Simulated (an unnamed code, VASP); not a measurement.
# TaC (Tantalcarbide): VASP beside the unnamed code

One calculation is typed for both programs; each brings its own data sets and cutoff. How far apart do they land? The cell comes out of the VASP series on this material, whose earlier steps may have relaxed, scaled or displaced it; both programs get it as it stands.

Calculated with the unnamed code; plane waves, with VASP 6.6.1 beside it; relaxation of cell and atoms at PBEsol with D3(BJ) and relaxation of cell and atoms at PBEsol, spin-orbit coupling.

## Step 1: The structure

The structure is cubic, space group Fm-3m (No. 225). Conventional cell: a = 4.415 Å, b = 4.415 Å, c = 4.415 Å, α = 90.00°, β = 90.00°, γ = 90.00°. Nearest to Ta lie 6 C at 2.21 Å. Nearest to C lie 6 Ta at 2.21 Å. Farther neighbours are not listed.

## Step 2: unnamed code: relaxation of cell and atoms, PBEsol with D3(BJ)

The unnamed code runs on its default PAW (the set named soft_2) files.

The relaxed volume is the usual yardstick between codes: its relative difference is about their pressure difference at one cell divided by the bulk modulus.

The input, input.yaml:

```yaml
crystal:
  lattice:
    - [0.0, 2.2072911741, 2.2072911741]
    - [2.2072911741, 0.0, 2.2072911741]
    - [2.2072911741, 2.2072911741, 0.0]
  atoms:
    - { symbol: Ta, position: [0.0, 0.0, 0.0] }
    - { symbol: C, position: [0.5, 0.5, 0.5] }
hamiltonian:
  xc: pbesol
  pseudopotentials: { kind: paw }
  dispersion: d3bj
kpoints:
  mp_grid: { grid: [18, 18, 18] }
scf:
  occupations: { method: methfessel_paxton, width: 0.15 }
relax:
  f_tol: 0.01
  max_steps: 60
  cell: { stress_tol: 0.05 }
output:
  forces: true
  stress: true
  write_density: true
  write_potential: true
  elf: true
  volumetric_format: npy
```

The run is started by

```console
> dft run input.yaml --threads 4 --pin off --max-ram 9216MiB --backend cpu --events-out ev --progress --plain --runs-dir out
```

Numbers of over 12 decimals in the logs are rounded to 6 here.

Log:

```text
Engine: dft, x86_64-unknown-linux-gnu
Pseudopotentials: kind: paw
Pseudopotential: Ta, paw, valence charge 13, recommended cutoff 420 eV (normal), Ta.paw
Pseudopotential: C, paw, valence charge 4, recommended cutoff 420 eV (normal), C.paw
Functional definition: PBEsol
  exchange = pbesol_x
  correlation = pbesol_c
Crystal: 2 atoms, lattice volume = 21.508 Å³
Basis set: ecut = 420 eV, 411 PW (Γ), exchange–correlation on 48×48×48 points (8 copies of the dense FFT grid, shifted against one another)
Bands: 13, of which v1, the nominal top of the filled ones, is band 9 counted from 1 (8 counted from 0)
Symmetry: 48 space group operations
Space group: Fm-3m (ITA 225), of the structure as read, at distance tolerance 2.8e-5 Å
k-points: 195 of 5832
Non-local potential: Ta, projectors of the file, l = 0: 3, l = 1: 2, l = 2: 2, l = 3: 1
Non-local potential: C, projectors of the file, l = 0: 2, l = 1: 2, l = 2: 1
PAW form: soft (Blöchl's): semilocal exchange-correlation on the pseudo side does not see the compensation charge
PAW frozen core: Ta, regenerated for the run's functional, and the local potential with it (the file was generated under x = pbe(κ = 0.804, μ = 0.219515), c = pbe(β = 0.066725))
PAW frozen core: C, regenerated for the run's functional, and the local potential with it (the file was generated under x = pbe(κ = 0.804, μ = 0.219515), c = pbe(β = 0.066725))
PAW one-centre angular grid: Ta, 590 points (default); XC on 64 Gauss nodes
PAW one-centre angular grid: C, 110 points (default); XC on 64 Gauss nodes
Initial density: superposition of atomic densities (neutral atoms: chi_scale 0, normalization atom), corrected by the library's trained network
Initial wavefunctions: pseudopotential atomic-orbital guess
Functional: x = pbesol(κ = 0.804, μ = 0.123457), c = pbesol(β = 0.046)
SCF iter   1: F=—  HF=-10055.481005 eV  |F-HF|=—  |Δ(HF+E_count)|=         —  Δρ=9.10e-3  dr2=2.10e-2  ethr=1.77e-3  ⟨swp⟩=5.3  Hψ=13014  notcnv=0
preconditioner: auto → none  [metal: Δε(μ)=0.012 eV  Ē_g=10.526 eV  σ=0.150 eV  W_gap=0.07  n_scr=8 (ndim 8)  ℏωp=24.0 eV  f_vac=0.000  D(μ)=1.11/eV (n_scr^D=14)  sad-step TF]
SCF iter   2: F=—  HF=-10055.478192 eV  |F-HF|=—  |Δ(HF+E_count)|=   2.81e-3  S|Δr|=    0.00e0  Δρ=5.96e-3  dr2=9.58e-3  ethr=1.24e-4  ⟨swp⟩=1.0  Hψ=4095  notcnv=0
SCF iter   3: F=—  HF=-10055.475972 eV  |F-HF|=—  |Δ(HF+E_count)|=   2.22e-3  S|Δr|=    0.00e0  Δρ=6.77e-4  dr2=5.05e-5  ethr=5.63e-5  ⟨swp⟩=2.1  Hψ=3146  notcnv=0
SCF iter   4: F=—  HF=-10055.475944 eV  |F-HF|=—  |Δ(HF+E_count)|=   2.82e-5  S|Δr|=    0.00e0  Δρ=1.59e-4  dr2=2.71e-6  ethr=2.97e-7  ⟨swp⟩=2.3  Hψ=4139  notcnv=0
SCF iter   5: F=-10055.475943 eV  HF=-10055.475943 eV  |F-HF|=5.28e-8  |Δ(HF+E_count)|=   7.95e-7  S|Δr|=    0.00e0  Δρ=2.18e-5  dr2=7.18e-8  ethr=5.88e-10  ⟨swp⟩=6.8  Hψ=15134  notcnv=0
SCF 1 converged in 5 iterations: F = -10055.475943 eV  dr2 = 7.18e-8
  greatest PAW one-centre occupation: 1.000 electrons in one spin orbital (limit 2), on the Ta atom at site 0 (counted from 0), in its partial waves of l = 0
relax step   1: F+E_penalty+E_count = -10055.47594333 eV  Δ(F+E_penalty+E_count) = +0.000e0 eV  max|allowed force component| = 3.517e-30 eV/Å  Δτ_max = 0.0000 Å  P = -0.921 GPa  Ω = 21.508 Å³  (5 SCF iters, dr2 threshold 1.00e-7 eV, accepted)
[...]
relax step   2: F+E_penalty+E_count = -10055.47622098 eV  Δ(F+E_penalty+E_count) = -2.776e-4 eV  max|allowed force component| = 8.020e-30 eV/Å  Δτ_max = 0.0000 Å  P = +0.502 GPa  Ω = 21.424 Å³  energy of the carried Pulay correction = +1.665e-4 eV  (4 SCF iters, dr2 threshold 2.00e-7 eV, accepted)
[...]
relax step   3: F+E_penalty+E_count = -10055.47620856 eV  Δ(F+E_penalty+E_count) = +1.242e-5 eV  max|allowed force component| = 6.705e-30 eV/Å  Δτ_max = 0.0000 Å  P = -0.001 GPa  Ω = 21.454 Å³  energy of the carried Pulay correction = +1.078e-4 eV  (3 SCF iters, dr2 threshold 2.00e-7 eV, accepted)
[...]
relax step   4: F+E_penalty+E_count = -10055.47608568 eV  Δ(F+E_penalty+E_count) = +1.229e-4 eV  max|allowed force component| = 1.275e-29 eV/Å  Δτ_max = 0.0000 Å  P = -0.009 GPa  Ω = 21.454 Å³  stress off target by 8.68e-3 GPa  SCF on the basis re-selected at this cell (its energy is not comparable with the rows above)  (4 SCF iters)
basis re-selected at this cell: Δ(F+E_penalty+E_count) = +1.229e-4 eV, ΔP = -0.007 GPa vs the last step (what re-selecting the basis moved, of the pressure what is left beyond the Pulay correction that the steps carried, after the strain that the cell walked since its last selection, with what the two solves' SCF thresholds leave and, on support functions, any second-order correction that the steps lacked; it is no m [...]
SCF converged after 4 iterations
Stability not checked: this state was not tested for a lower state beside it, because cold or Methfessel-Paxton smearing, or corrected tetrahedra, fill the levels in a way that the test cannot read (fill_not_monotonic; see scf.lower_state_search)
Free energy (F): -10055.476086 eV
Harris-Foulkes:  -10055.476086 eV  (|F-HF|=1.82e-12)
Internal energy: -10055.473781 eV  (E = F + TS)
E sigma→0 (E₀):  -10055.475509 eV
Entropy (-TS):   -0.002305 eV (-1.152 meV/atom)
Fermi energy:    20.494960 eV
--- Per-component energies (eV) ---
  E_band       = -55.620673
  E_kinetic    = 459.013563
  E_local      = -536.388625  (includes V_loc(G=0)·N_el)
  E_nonlocal   = 44.204878
  E_hartree    = 183.200288
  E_xc         = -267.017310
  E_vxc        = -266.174094  (∫ρ·V_xc dr)
  E_paw        = -8368.265168  (= ΣΔE_a)
  E_vpaw       = -122.677161  (= ΣTr[D̂ρ^β])
  E_aug_tail   = 0.000203  (compensation charges beyond the density's cutoff)
  E_ewald      = -1569.510724
  E_disp       = -0.945631  (pairwise vdW)
  E_core_change = 0.234747  (= ΣΔE_core)
  E_smearing   = -0.002305  (= −TS)
  E_closure    = 0.000000  (closes the sum)
  Σ components = -10055.476086   (vs F -10055.476086, Δ=0.00e0)
--- Forces (eV/Å), atoms counted from 1 ---
  atom   1  Ta    -0.00000000    -0.00000000     0.00000000
  atom   2  C      0.00000000     0.00000000    -0.00000000
  max |Σ_I F_I| component: 1.24e-29 eV/Å
--- Stress (GPa, compression-positive) ---
       -0.008682      -0.000000      -0.000000
       -0.000000      -0.008682      -0.000000
       -0.000000       0.000000      -0.008682
  P = ⅓ Tr σ = -0.0087 GPa (-0.087 kbar)
--- Band table (eV; the first three rows and the last of 195) ---
  k-point 0: bands = [... 5 lower, 19.1067, 19.1067, 19.1067, 20.0499, 20.0499, 20.0499, 21.2000, 21.2000]
  k-point 1: bands = [... 5 lower, 18.6114, 18.9341, 18.9341, 19.6715, 19.6715, 20.3581, 21.9310, 21.9310]
  k-point 2: bands = [... 5 lower, 17.7131, 18.1983, 18.1983, 19.7320, 19.7320, 20.7530, 23.1394, 23.1394]
  k-point 194: bands = [... 5 lower, 15.1925, 15.4162, 15.4787, 21.6535, 22.7181, 24.8322, 25.6751, 27.3087]
--- Relaxed structure (3 steps of the walk, 3 accepted, 1 SCFs on fresh bases) ---
  F+E_penalty+E_count = -10055.47608568 eV   max|allowed force component| = 1.275e-29 eV/Å   (the final SCF, on the basis selected at the relaxed cell)
  cell:  # Å, volume = 21.4538 Å³
    - [0, 2.205419, 2.205419]
    - [2.205419, 0, 2.205419]
    - [2.205419, 2.205419, 0]
  atoms:
    - { symbol: Ta, position: [0, 0, 0] }
    - { symbol: C, position: [0.500000, 0.500000, 0.500000] }
```

Run time: 4.4 s. Hardware: 4 threads of Intel Xeon Platinum 8375C at 2.90GHz (Ice Lake), shared host; peak memory 0.42 GiB.

## Step 3: VASP: relaxation of cell and atoms, PBEsol with D3(BJ)

The same cell, functional, mesh and smearing now go to VASP, with its own data sets and cutoff.

Lines of VASP's logs that name or quote its potential files are left out.

The input, INCAR:

```
SYSTEM = TaC
PREC = Accurate
ENCUT = 520
EDIFF = 1E-06
NELM = 100
ISMEAR = 1
SIGMA = 0.15
LREAL = .FALSE.
ALGO = Normal
GGA = PS
IVDW = 12
NBANDS = 13
LORBIT = 11
LWAVE = .FALSE.
LCHARG = .FALSE.
KPAR = 4
IBRION = 2
NSW = 50
ISIF = 3
EDIFFG = -0.006
```

The input, POSCAR:

```
TaC
1.0
    0.0000000000      2.2072911741      2.2072911741
    2.2072911741      0.0000000000      2.2072911741
    2.2072911741      2.2072911741      0.0000000000
Ta C
1 1
Direct
    0.0000000000      0.0000000000      0.0000000000
    0.5000000000      0.5000000000      0.5000000000
```

The input, KPOINTS:

```
Automatic mesh
0
Gamma
18 18 18
0 0 0
```

PAW data sets: Ta_pv and C (PBE family, release 64).

The run is started by

```console
> mpirun -np 4 vasp_std
```

Log:

```text
[banner, memory and clock lines left out]
running    4 mpi-ranks, on    1 nodes
 distrk:  each k-point on    1 cores,    4 groups
 distr:  one band on    1 cores,    1 groups

 POSCAR found type information on POSCAR TaC
 POSCAR found :  2 types and       2 ions
|                                                                             |
|               ----> ADVICE to this user running VASP <----                  |
|                                                                             |
|     You enforced a specific xc type in the INCAR file but a different       |
|     [... a line on the potential file left out ...]
|     I HOPE YOU KNOW WHAT YOU ARE DOING!                                     |
|                                                                             |

 LDA part: xc-table for (Slater+PW92), standard interpolation
 POSCAR, INCAR and KPOINTS ok, starting setup
 FFT: planning ... GRIDC
 FFT: planning ... GRID_SOFT
 FFT: planning ... GRID
 WAVECAR not read
 entering main loop
       N       E                     dE             d eps       ncg     rms          rms(c)
DAV:   1     0.803801743420E+02    0.80380E+02   -0.79453E+03  5070   0.113E+03
DAV:   2    -0.239031614908E+02   -0.10428E+03   -0.99409E+02  6140   0.300E+02
DAV:   3    -0.267409010337E+02   -0.28377E+01   -0.28136E+01  6199   0.448E+01
DAV:   4    -0.267604739759E+02   -0.19573E-01   -0.19564E-01  5665   0.397E+00
DAV:   5    -0.267606006491E+02   -0.12667E-03   -0.12667E-03  6154   0.291E-01    0.262E+01
DAV:   6    -0.235778871302E+02    0.31827E+01   -0.82063E+00  5887   0.260E+01    0.999E+00
DAV:   7    -0.235418033222E+02    0.36084E-01   -0.40279E-01  5935   0.492E+00    0.629E+00
DAV:   8    -0.235131809703E+02    0.28622E-01   -0.94228E-02  6025   0.231E+00    0.109E+00
DAV:   9    -0.235087672063E+02    0.44138E-02   -0.12295E-02  5910   0.705E-01    0.118E-01
DAV:  10    -0.235087414481E+02    0.25758E-04   -0.78158E-04  6291   0.338E-01    0.480E-02
DAV:  11    -0.235086854202E+02    0.56028E-04   -0.90847E-05  5965   0.927E-02    0.107E-02
DAV:  12    -0.235086850730E+02    0.34722E-06   -0.13701E-05  6175   0.317E-02    0.426E-03
DAV:  13    -0.235086845766E+02    0.49638E-06   -0.38632E-07  2830   0.610E-03
   1 F= -.24451600E+02 E0= -.24450825E+02  d E =-.244516E+02
 curvature:   0.00 expect dE= 0.000E+00 dE for cont linesearch  0.000E+00
 trial: gam= 0.00000 g(F)=  0.170E-61 g(S)=  0.400E-06 ort = 0.000E+00 (trialstep = 0.100E+01)
 search vector abs. value=  0.400E-06
 reached required accuracy - stopping structural energy minimisation
```

OUTCAR, selected parts (step 3):

```text
ion  position               nearest neighbor table
   1  0.000  0.000  0.000-   2 2.21   2 2.21   2 2.21   2 2.21   2 2.21   2 2.21
   2  0.500  0.500  0.500-   1 2.21   1 2.21   1 2.21   1 2.21   1 2.21   1 2.21

  LATTYP: Found a face centered cubic cell.
 ALAT       =     4.4145823482

 Subroutine GETGRP returns: Found 48 space group operations
 (whereof 48 operations were pure point group operations)

The static configuration has the point symmetry O_h .

 Found    195 irreducible k-points:

   k-points           NKPTS =    195   k-points in BZ     NKDIM =    195   number of bands    NBANDS=     13

   dimension x,y,z NGX =    24 NGY =   24 NGZ =   24
   dimension x,y,z NGXF=    48 NGYF=   48 NGZF=   48

   ENCUT  =  520.0 eV  38.22 Ry    6.18 a.u.   5.80  5.80  5.80*2*pi/ulx,y,z

   NELECT =      15.0000    total number of electrons

 k-points in reciprocal lattice and weights: Automatic mesh
   0.00000000  0.00000000  0.00000000       0.000
   0.05555556  0.00000000  0.00000000       0.001
   0.11111111  0.00000000  0.00000000       0.001
   0.16666667  0.00000000  0.00000000       0.001
   0.22222222  0.00000000  0.00000000       0.001
   0.27777778  0.00000000  0.00000000       0.001
   0.33333333  0.00000000  0.00000000       0.001
   0.38888889  0.00000000  0.00000000       0.001
   0.44444444  0.00000000  0.00000000       0.001
[...]
-0.27777778  0.44444444  0.22222222       0.004
  -0.27777778  0.50000000  0.22222222       0.002

 average (electrostatic) potential at core
       1 -34.6374       2 -46.6305

 E-fermi :   8.4986

 k-point     1 :       0.0000    0.0000    0.0000
  band No.  band energies     occupation
    ...
      6       7.1085      2.00000
      7       7.1085      2.00000
      8       8.0687      2.00039
      9       8.0687      2.00039
     10       8.0687      2.00039
     11       9.1919     -0.00000
     12       9.1919     -0.00000
     13      15.4597      0.00000

 k-point     2 :       0.0556    0.0000    0.0000
  band No.  band energies     occupation
    ...
      6       6.9391      2.00000
      7       6.9391      2.00000
      8       7.6790      2.00000
      9       7.6790      2.00000
     10       8.3727      1.99902
     11       9.9316     -0.00000
     12       9.9316     -0.00000
     13      15.6300      0.00000

 k-point     3 :       0.1111    0.0000    0.0000
  band No.  band energies     occupation
    ...
      5       5.7204      2.00000
      6       6.2062      2.00000
      7       6.2062      2.00000
      8       7.7334      2.00000
      9       7.7334      2.00000
     10       8.7653     -0.03057
     11      11.1451     -0.00000
     12      11.1451     -0.00000
     13      16.0877      0.00000

 Edisp (eV)   -0.94292

  Total       0.00235     0.00235     0.00235     0.00000     0.00000     0.00000
  in kB       0.17512     0.17512     0.17512     0.00000     0.00000     0.00000
  external pressure =        0.18 kB  Pullay stress =        0.00 kB

  energy-cutoff  :      520.00
  volume of cell :       21.51
      direct lattice vectors                 reciprocal lattice vectors
     0.000000000  2.207291174  2.207291174    -0.226521995  0.226521995  0.226521995
     2.207291174  0.000000000  2.207291174     0.226521995 -0.226521995  0.226521995
     2.207291174  2.207291174  0.000000000     0.226521995  0.226521995 -0.226521995

 POSITION                                       TOTAL-FORCE (eV/Angst)
 -----------------------------------------------------------------------------------
      0.00000      0.00000      0.00000        -0.000000      0.000000      0.000000
      2.20729      2.20729      2.20729         0.000000     -0.000000     -0.000000
 -----------------------------------------------------------------------------------
    total drift:                                0.000000     -0.000000     -0.000000

  FREE ENERGIE OF THE ION-ELECTRON SYSTEM (eV)
  ---------------------------------------------------
  free  energy   TOTEN  =       -24.4516004541 eV

  energy  without entropy=      -24.4492754541  energy(sigma->0) =      -24.45082545

 reached required accuracy - stopping structural energy minimisation

 total charge
# of ion       s       p       d       tot
------------------------------------------
    1        0.309   6.292   2.442   9.043
    2        0.863   1.593   0.000   2.456
--------------------------------------------------
tot          1.172   7.885   2.442  11.499

[... 3 further parts left out ...]
```

CONTCAR:

```
TaC
   1.00000000000000
     0.0000000000000000    2.2072911740999999    2.2072911740999999
     2.2072911740999999    0.0000000000000000    2.2072911740999999
     2.2072911740999999    2.2072911740999999    0.0000000000000000
  Ta              C
     1     1
Direct
     0.0000000000000000    0.0000000000000000    0.0000000000000000
     0.5000000000000000    0.5000000000000000    0.5000000000000000
```

Dispersion corrections of this kind ignore metallic screening and tend to overbind metals.

## Step 4: Comparison

Known differences besides the PAW data sets themselves: both relaxations stop at a tolerance, which leaves soft axes loose, and VASP keeps its plane-wave basis; the data sets hold 17 valence electrons in the unnamed code (default PAW (the set named soft_2) files) and 15 in VASP; the cutoff is 420 eV in the unnamed code and 520 eV in VASP; the unnamed code makes its cores anew for this functional, VASP keeps those of its PBE data sets; VASP leaves aspherical gradient terms in its spheres out (LASPH is not set), the unnamed code keeps them; the unnamed code adds a Pulay correction to the stress that steers its cell, VASP none. Total energies have different zeros and are not compared.

The two programs side by side:

| quantity | unnamed code | VASP | difference |
| --- | --- | --- | --- |
| volume (Å³) | 21.45 | 21.51 | -0.25 % |
| edge a after relaxation, in the typed setting (Å) | 3.119 | 3.122 | -0.09 % |

The walks stopped with -0.01 GPa left in the unnamed code and 0.02 GPa in VASP; each walk ends within a tolerance, so the volume difference is uncertain by about these residues over the bulk modulus, most in soft cells.

(Part 1 of 2 ends here.)

[Lines on the potential files, build, host, timing and source positions are cut from VASP's logs without a mark.]

[Logs are printed without paths, hosts, clocks, repeated set-up lines and the standing remarks that a program may print on its own settings, such as how far it seeks lower states.]

[Hosts, paths, dates, database ids (printed as entryN), source tags and the programs' standing remarks are cut or masked in the printed files.]
